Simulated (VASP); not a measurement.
# YS (Fm-3m) in VASP: notebook

The runs below take YS through density of states, electric field gradients, with PBE.

All numbers are computed with VASP 6.6.1; they aren't measurements. Logs are shortened: lines on timing, memory, paths and dates and some standing lists are left out, and cuts for length are marked.

**1. The crystal as given**

It takes space group Fm-3m (No. 225, cubic). The conventional cell has a = 5.487 Å, b = 5.487 Å, c = 5.487 Å, α = 90.00°, β = 90.00°, γ = 90.00°. Y (site symmetry m-3m) has 6 S at 2.74 Å as nearest neighbours. Around S (site symmetry m-3m) lie 6 Y at 2.74 Å.

**2. Density of states, PBE**

POSCAR

```
YS
1.0
    0.0000000000      2.7436500000      2.7436500000
    2.7436500000      0.0000000000      2.7436500000
    2.7436500000      2.7436500000      0.0000000000
Y S
1 1
Direct
    0.5000000000      0.5000000000      0.5000000000
    0.0000000000      0.0000000000      0.0000000000
```

INCAR.step1

```
PREC     = Accurate       # precision mode
ENCUT    = 520            # plane-wave cutoff, eV
EDIFF    = 1E-7           # SCF threshold, eV
ISMEAR   = -1             # smearing method
SIGMA    = 0.01           # smearing width, eV
LREAL    = False          # projectors in reciprocal space
LASPH    = True           # aspherical terms in the spheres
NELM     = 100            # most SCF steps
ALGO     = Normal         # electronic algorithm
ISIF     = 2              # what is computed and relaxed
LWAVE    = False          # write WAVECAR
LCHARG   = True           # write CHGCAR
LMAXMIX  = 4              # l up to which the mixer works
GGA      = PE             # functional
NBANDS   = 16             # bands
```

KPOINTS.step1

```
regular mesh
0
Gamma
  8 8 8
```

INCAR.step2

```
PREC     = Accurate       # precision mode
ENCUT    = 520            # plane-wave cutoff, eV
EDIFF    = 1E-7           # SCF threshold, eV
ISMEAR   = -5             # smearing method
SIGMA    = 0.01           # smearing width, eV
LREAL    = False          # projectors in reciprocal space
LASPH    = True           # aspherical terms in the spheres
NELM     = 100            # most SCF steps
ALGO     = Normal         # electronic algorithm
ISIF     = 2              # what is computed and relaxed
LWAVE    = False          # write WAVECAR
LCHARG   = False          # write CHGCAR
LMAXMIX  = 4              # l up to which the mixer works
GGA      = PE             # functional
LORBIT   = 11             # projections on sites
NBANDS   = 16             # bands
NEDOS    = 1001           # points of the DOS
ICHARG   = 11             # starting density
```

KPOINTS.step2

```
regular mesh
0
Gamma
  12 12 12
```

Potentials or basis: VASP PAW PBE potentials, release 64 (Y_sv, S).

Launch:

```console
> cat potpaw_PBE.64/Y_sv/POTCAR potpaw_PBE.64/S/POTCAR > POTCAR
> cp INCAR.step1 INCAR
> cp KPOINTS.step1 KPOINTS
> mpirun -np 1 vasp_std > vasp.out
> cp INCAR.step2 INCAR
> cp KPOINTS.step2 KPOINTS
> mpirun -np 1 vasp_std > vasp.out
```

OUTCAR:

```text
PREC = Accurate
   ENCUT = 520
   EDIFF = 1E-7
   ISMEAR = -5
   LREAL = False
   LASPH = True
   NELM = 100
   ISIF = 2
   GGA = PE
   LORBIT = 11
   ICHARG = 11

 ion  position               nearest neighbor table
   1  0.500  0.500  0.500-   2 2.74   2 2.74   2 2.74   2 2.74   2 2.74   2 2.74
   2  0.000  0.000  0.000-   1 2.74   1 2.74   1 2.74   1 2.74   1 2.74   1 2.74

  LATTYP: Found a face centered cubic cell.
 ALAT       =     5.4873000000

  Lattice vectors:

 A1 = (   0.0000000000,   2.7436500000,   2.7436500000)
 A2 = (   2.7436500000,   0.0000000000,   2.7436500000)
 A3 = (   2.7436500000,   2.7436500000,   0.0000000000)

Analysis of symmetry for initial positions (statically):
=====================================================================
 Subroutine PRICEL returns:
 Original cell was already a primitive cell.

 Routine SETGRP: Setting up the symmetry group for a
 face centered cubic supercell.

 Subroutine GETGRP returns: Found 48 space group operations
 (whereof 48 operations were pure point group operations)
 out of a pool of 48 trial point group operations.

The static configuration has the point symmetry O_h .

Analysis of symmetry for dynamics (positions and initial velocities):
=====================================================================
 Subroutine PRICEL returns:
 Original cell was already a primitive cell.

 Routine SETGRP: Setting up the symmetry group for a
 face centered cubic supercell.

 Subroutine GETGRP returns: Found 48 space group operations
 (whereof 48 operations were pure point group operations)
 out of a pool of 48 trial point group operations.

The dynamic configuration has the point symmetry O_h .

 Subroutine INISYM returns: Found 48 space group operations
 (whereof 48 operations are pure point group operations),
 and found     1 'primitive' translations

----------------------------------------------------------------------------------------

                                     Primitive cell

  volume of cell :      41.3063

  direct lattice vectors                    reciprocal lattice vectors
     0.000000000  2.743650000  2.743650000    -0.182238988  0.182238988  0.182238988
     2.743650000  0.000000000  2.743650000     0.182238988 -0.182238988  0.182238988
     2.743650000  2.743650000  0.000000000     0.182238988  0.182238988 -0.182238988

  length of vectors
     3.880107040  3.880107040  3.880107040     0.315647187  0.315647187  0.315647187

  position of ions in fractional coordinates (direct lattice)
     0.500000000  0.500000000  0.500000000
     0.000000000  0.000000000  0.000000000

  ion indices of the primitive-cell ions
   primitive index   ion index
                 1           1
                 2           2

----------------------------------------------------------------------------------------

 KPOINTS: regular mesh

Automatic generation of k-mesh.
 Grid dimensions read from file:
 generate k-points for:   12   12   12

 Generating k-lattice:

  Cartesian coordinates                     Fractional coordinates (reciprocal lattice)
    -0.015186582  0.015186582  0.015186582     0.083333333  0.000000000  0.000000000
     0.015186582 -0.015186582  0.015186582     0.000000000  0.083333333  0.000000000
     0.015186582  0.015186582 -0.015186582     0.000000000  0.000000000  0.083333333

  Length of vectors
     0.026303932  0.026303932  0.026303932

  Shift w.r.t. Gamma in fractional coordinates (k-lattice)
     0.000000000  0.000000000  0.000000000

 TETIRR: Found    247 inequivalent tetrahedra from    10368

 Subroutine IBZKPT returns following result:
 ===========================================

 Found     72 irreducible k-points:

 Following reciprocal coordinates:
            Coordinates               Weight
  0.000000  0.000000  0.000000      1.000000
  0.083333  0.000000  0.000000      8.000000
  0.166667  0.000000  0.000000      8.000000
  0.250000  0.000000  0.000000      8.000000
  0.333333  0.000000  0.000000      8.000000
  0.416667  0.000000  0.000000      8.000000
[... 16 lines left out ...]
  0.500000  0.166667  0.000000     24.000000
 -0.416667  0.166667  0.000000     24.000000
 [... further k-points ...]
   k-points           NKPTS =     72   k-points in BZ     NKDIM =     72   number of bands    NBANDS=     16
   number of dos      NEDOS =   1001   number of ions     NIONS =      2
   total plane-waves  NPLWV =  27000
   dimension x,y,z NGX =    30 NGY =   30 NGZ =   30
   dimension x,y,z NGXF=    60 NGYF=   60 NGZF=   60
   ions per type =               1   1
   NGX,Y,Z   is equivalent  to a cutoff of  12.85, 12.85, 12.85 a.u.
   NGXF,Y,Z  is equivalent  to a cutoff of  25.71, 25.71, 25.71 a.u.
 SYSTEM =  unknown system
   PREC   = accura    normal or accurate (medium, high low for compatibility)
   ISTART =      0    job   : 0-new  1-cont  2-samecut
   ICHARG =     11    charge: 1-file 2-atom 10-const
   ISPIN  =      1    spin polarized calculation?
   LNONCOLLINEAR =      F non collinear calculations
   LSORBIT =      F    spin-orbit coupling
   LASPH  =      T    aspherical Exc in radial PAW
   ENCUT  =  520.0 eV  38.22 Ry    6.18 a.u.   7.21  7.21  7.21*2*pi/ulx,y,z
   NELM   =    100;   NELMIN=  2; NELMDL=  0     # of ELM steps
   EDIFF  = 0.1E-06   stopping-criterion for ELM
   LREAL  =      F    real-space projection
   EDIFFG = 0.1E-05   stopping-criterion for IOM
   NSW    =      0    number of steps for IOM
   IBRION =     -1    ionic relax: 0-MD 1-quasi-New 2-CG
   NFREE  =      0    steps in history (QN), initial steepest desc. (CG)
   ISIF   =      2    stress and relaxation
   ISYM   =      2    0-nonsym 1-usesym 2-fastsym
   POTIM  = 0.5000    time-step for ionic-motion
   TEBEG  =    0.0;   TEEND  =   0.0 temperature during run
   PSTRESS=    0.0 pullay stress
   NELECT =      17.0000    total number of electrons
   NUPDOWN=      -1.0000    fix difference up-down
   EMIN   =  10.00;   EMAX   =-10.00  energy-range for DOS
   EFERMI =   0.00;   METHOD = LEGACY
   ISMEAR =    -5;   SIGMA  =   0.01  broadening in eV -4-tet -1-fermi 0-gaus
   EFERMI_NEDOS =   21; number of points for ismear=-14 and -15
   IALGO  =     38    algorithm
   IMIX   =      4    mixing-type and parameters
     AMIX     =   0.40;   BMIX     =  1.00
     AMIX_MAG =   1.60;   BMIX_MAG =  1.00
  volume/ion in A,a.u.               =      20.65       139.37
  Fermi-wavevector in a.u.,A,eV,Ry     =   1.217734  2.301184 20.175754  1.482876
  Thomas-Fermi vector in A             =   2.353044
   LORBIT       =     11    0 simple, 1 ext, 2 COOP (PROOUT), +10 PAW based schemes
   GGA     = PE    functional components
   LHFCALC =     F    Hartree Fock is set to
   AEXX    =    0.0000 exact exchange contribution
   IVDW    =     0    specifies the selected vdW correction
   LEPSILON=     F    determine dielectric tensor
   LRPA    =     F    only Hartree local field effects (RPA)
 non-spin polarized calculation
 Fermi weights with tetrahedron method with Bloechl corrections
  energy-cutoff  :      520.00
  volume of cell :       41.31
 maximum number of plane-waves:      1139
 NGX is ok and might be reduce to    30

 number of electron      16.9999999 magnetization

 Free energy of the ion-electron system (eV)
  ---------------------------------------------------
  ext. energy  EPLUGINS =         0.00000000
  ---------------------------------------------------
  free energy    TOTEN  =       -14.59009935 eV

  energy without entropy =      -14.59009935  energy(sigma->0) =      -14.59009935

 E-fermi :   6.9244     XC(G=0): -10.5298

 val. band max:        7.0124746293   @ k =  -0.1667   0.0833   0.0000
 cond. band min:       6.8495499602   @ k =   0.0833   0.0000   0.0000
 fundamental gap:     -0.1629246691
 Fermi energy:         6.9244153528

 k-point     1 :       0.0000    0.0000    0.0000
  band No.  band energies     occupation
      1     -36.5193      2.00000
      2     -16.4509      2.00000
      3     -16.4509      2.00000
      4     -16.4509      2.00000
      5      -8.2698      2.00000
      6       3.4347      2.00000
[... 8 lines left out ...]
     15      13.7083      0.00000
     16      19.3972      0.00000

 k-point     2 :       0.0833    0.0000    0.0000
  band No.  band energies     occupation
      1     -36.5173      2.00000
      2     -16.4825      2.00000
      3     -16.4531      2.00000
      4     -16.4531      2.00000
      5      -8.1904      2.00000
      6       3.0364      2.00000
[... 8 lines left out ...]
     15      14.0341      0.00000
     16      18.7375      0.00000

 k-point     3 :       0.1667    0.0000    0.0000
  band No.  band energies     occupation
      1     -36.5120      2.00000
      2     -16.5670      2.00000
      3     -16.4591      2.00000
      4     -16.4591      2.00000
      5      -7.9697      2.00000
      6       2.1779      2.00000
[... 8 lines left out ...]
     15      14.8250      0.00000
     16      17.5517      0.00000

 k-point     4 :       0.2500    0.0000    0.0000
  band No.  band energies     occupation
      1     -36.5046      2.00000
      2     -16.6782      2.00000
      3     -16.4672      2.00000
      4     -16.4672      2.00000
      5      -7.6569      2.00000
      6       1.2575      2.00000
[... 8 lines left out ...]
     15      15.0849      0.00000
     16      16.5621      0.00000
[... 324 lines left out ...]
 k-point    22 :       0.4167    0.1667    0.0000
  band No.  band energies     occupation
      1     -36.4914      2.00000
      2     -16.7845      2.00000
      3     -16.5200      2.00000
      4     -16.5098      2.00000
      5      -7.2998      2.00000
      6       0.4682      2.00000
[... 8 lines left out ...]
     15      13.8285      0.00000
     16      14.5757      0.00000

 k-point    23 :       0.5000    0.1667    0.0000
  band No.  band energies     occupation
      1     -36.4877      2.00000
      2     -16.8298      2.00000
      3     -16.5379      2.00000
      4     -16.5066      2.00000
      5      -7.1432      2.00000
      6       0.2227      2.00000
[... 8 lines left out ...]
     15      13.2714      0.00000
     16      14.3163      0.00000

 k-point    24 :      -0.4167    0.1667    0.0000
  band No.  band energies     occupation
      1     -36.4872      2.00000
      2     -16.8358      2.00000
      3     -16.5510      2.00000
      4     -16.4971      2.00000
      5      -7.0991      2.00000
      6       0.1372      2.00000
[... 8 lines left out ...]
     15      14.0062      0.00000
     16      14.3996      0.00000

 [... further k-points ...]

------------------------ aborting loop because EDIFF is reached ----------------------------------------

  FORCE on cell =-STRESS in cart. coord.  units (eV):
  Direction    XX          YY          ZZ          XY          YZ          ZX
  --------------------------------------------------------------------------------------
  -------------------------------------------------------------------------------------
  Total        0.5541153      0.5541153      0.5541153      0.0000000      0.0000000      0.0000000
  in kB       21.4928798     21.4928798     21.4928798      0.0000000      0.0000000      0.0000000
  external PRESSURE =      21.4928798 kB  Pullay stress =       0.0000000 kB

 VOLUME and BASIS-vectors are now :
 -----------------------------------------------------------------------------
  energy-cutoff  :      520.00
  volume of cell :       41.31
      direct lattice vectors                 reciprocal lattice vectors
     0.000000000  2.743650000  2.743650000    -0.182238988  0.182238988  0.182238988
     2.743650000  0.000000000  2.743650000     0.182238988 -0.182238988  0.182238988
     2.743650000  2.743650000  0.000000000     0.182238988  0.182238988 -0.182238988

 POSITION                                       TOTAL-FORCE (eV/Angst)
 -----------------------------------------------------------------------------------
      2.74365      2.74365      2.74365         0.000000      0.000000      0.000000
      0.00000      0.00000      0.00000        -0.000000     -0.000000     -0.000000
 -----------------------------------------------------------------------------------
    total drift:                                0.000000     -0.000000      0.000000

  FREE ENERGIE OF THE ION-ELECTRON SYSTEM (eV)
  ---------------------------------------------------
  free  energy   TOTEN  =       -14.5900993542 eV

  energy  without entropy=      -14.5900993542  energy(sigma->0) =      -14.59009935

 total charge

# of ion       s       p       d       f       tot
--------------------------------------------------
    1        2.148   6.325   1.130   0.064   9.667
    2        1.312   2.475   0.000   0.000   3.787
--------------------------------------------------
tot          3.460   8.800   1.130   0.064  13.454
```

It took 25 s on 1 thread of Intel Xeon 6975P-C (Granite Rapids), shared host; peak memory 0.2 GiB.

Results:

| Property | Result |
| --- | --- |
| Valence electrons inside the program's atomic spheres | Y 9.67; S 3.79 |

Levels at points of the mesh, in eV from the Fermi level:
```csv
k point,band 6,band 7,band 8,band 9,band 10,band 11,band 12,band 13
"(0.00, 0.00, 0.00)",-3.49,-3.49,-3.49,-0.22,-0.22,-0.22,0.61,0.61
"(0.50, 0.00, 0.00)",-7.18,-5.33,-5.33,2.00,2.65,2.75,2.75,5.90
"(0.50, 0.50, 0.00)",-5.60,-4.19,-4.19,-2.37,1.86,3.19,3.77,3.77
```

States per cell in windows of 0.5 eV (zero at the Fermi level; states under -8 eV left out):
| from (eV) | total | Y1_d | S2_p | Y1_p | Y1_s | Y1_f | S2_s |
| --- | --- | --- | --- | --- | --- | --- | --- |
| -8.0 | 0.00 | 0.00 | 0.00 | 0.00 | 0.00 | 0.00 | 0.00 |
| -7.5 | 0.02 | 0.00 | 0.01 | 0.00 | 0.00 | 0.00 | 0.00 |
| -7.0 | 0.40 | 0.03 | 0.13 | 0.01 | 0.04 | 0.00 | 0.00 |
| -6.5 | 0.89 | 0.07 | 0.31 | 0.04 | 0.06 | 0.00 | 0.01 |
| -6.0 | 0.56 | 0.03 | 0.20 | 0.06 | 0.02 | 0.00 | 0.00 |
| -5.5 | 2.00 | 0.28 | 0.82 | 0.14 | 0.01 | 0.01 | 0.00 |
| -5.0 | 1.35 | 0.16 | 0.58 | 0.10 | 0.01 | 0.01 | 0.00 |
| -4.5 | 0.65 | 0.05 | 0.30 | 0.05 | 0.00 | 0.01 | 0.00 |
| -4.0 | 0.12 | 0.01 | 0.06 | 0.01 | 0.00 | 0.00 | 0.00 |
| -3.5 | 0.00 | 0.00 | 0.00 | 0.00 | 0.00 | 0.00 | 0.00 |
| -3.0 | 0.00 | 0.00 | 0.00 | 0.00 | 0.00 | 0.00 | 0.00 |
| -2.5 | 0.03 | 0.01 | 0.00 | 0.00 | 0.00 | 0.00 | 0.00 |
| -2.0 | 0.11 | 0.05 | 0.01 | 0.00 | 0.00 | 0.00 | 0.00 |
| -1.5 | 0.18 | 0.08 | 0.01 | 0.00 | 0.00 | 0.00 | 0.00 |
| -1.0 | 0.27 | 0.12 | 0.02 | 0.00 | 0.00 | 0.00 | 0.00 |
| -0.5 | 0.40 | 0.19 | 0.02 | 0.00 | 0.00 | 0.01 | 0.00 |
| 0.0 | 0.48 | 0.23 | 0.03 | 0.00 | 0.00 | 0.01 | 0.00 |
| 0.5 | 0.65 | 0.33 | 0.04 | 0.01 | 0.01 | 0.01 | 0.01 |
| 1.0 | 0.67 | 0.36 | 0.03 | 0.02 | 0.01 | 0.01 | 0.01 |
| 1.5 | 0.95 | 0.55 | 0.04 | 0.02 | 0.02 | 0.01 | 0.01 |
| 2.0 | 1.20 | 0.73 | 0.05 | 0.03 | 0.03 | 0.02 | 0.02 |
| 2.5 | 1.50 | 0.94 | 0.07 | 0.04 | 0.06 | 0.02 | 0.02 |
| 3.0 | 1.48 | 0.89 | 0.08 | 0.07 | 0.07 | 0.02 | 0.03 |
| 3.5 | 1.44 | 0.84 | 0.07 | 0.12 | 0.06 | 0.02 | 0.05 |
| 4.0 | 0.70 | 0.31 | 0.04 | 0.13 | 0.03 | 0.01 | 0.03 |
| 4.5 | 0.47 | 0.17 | 0.04 | 0.10 | 0.04 | 0.01 | 0.01 |
| 5.0 | 0.42 | 0.12 | 0.04 | 0.09 | 0.05 | 0.01 | 0.01 |
| 5.5 | 0.76 | 0.25 | 0.08 | 0.17 | 0.07 | 0.02 | 0.01 |
| 6.0 | 0.34 | 0.12 | 0.04 | 0.08 | 0.02 | 0.01 | 0.00 |
| 6.5 | 0.57 | 0.17 | 0.08 | 0.11 | 0.03 | 0.03 | 0.00 |
| 7.0 | 1.03 | 0.26 | 0.14 | 0.19 | 0.07 | 0.06 | 0.00 |
| 7.5 | 0.80 | 0.19 | 0.06 | 0.16 | 0.06 | 0.06 | 0.00 |

Caveat: tetrahedron occupations give inexact forces and stress in metals.

[end of part 1 of 2]
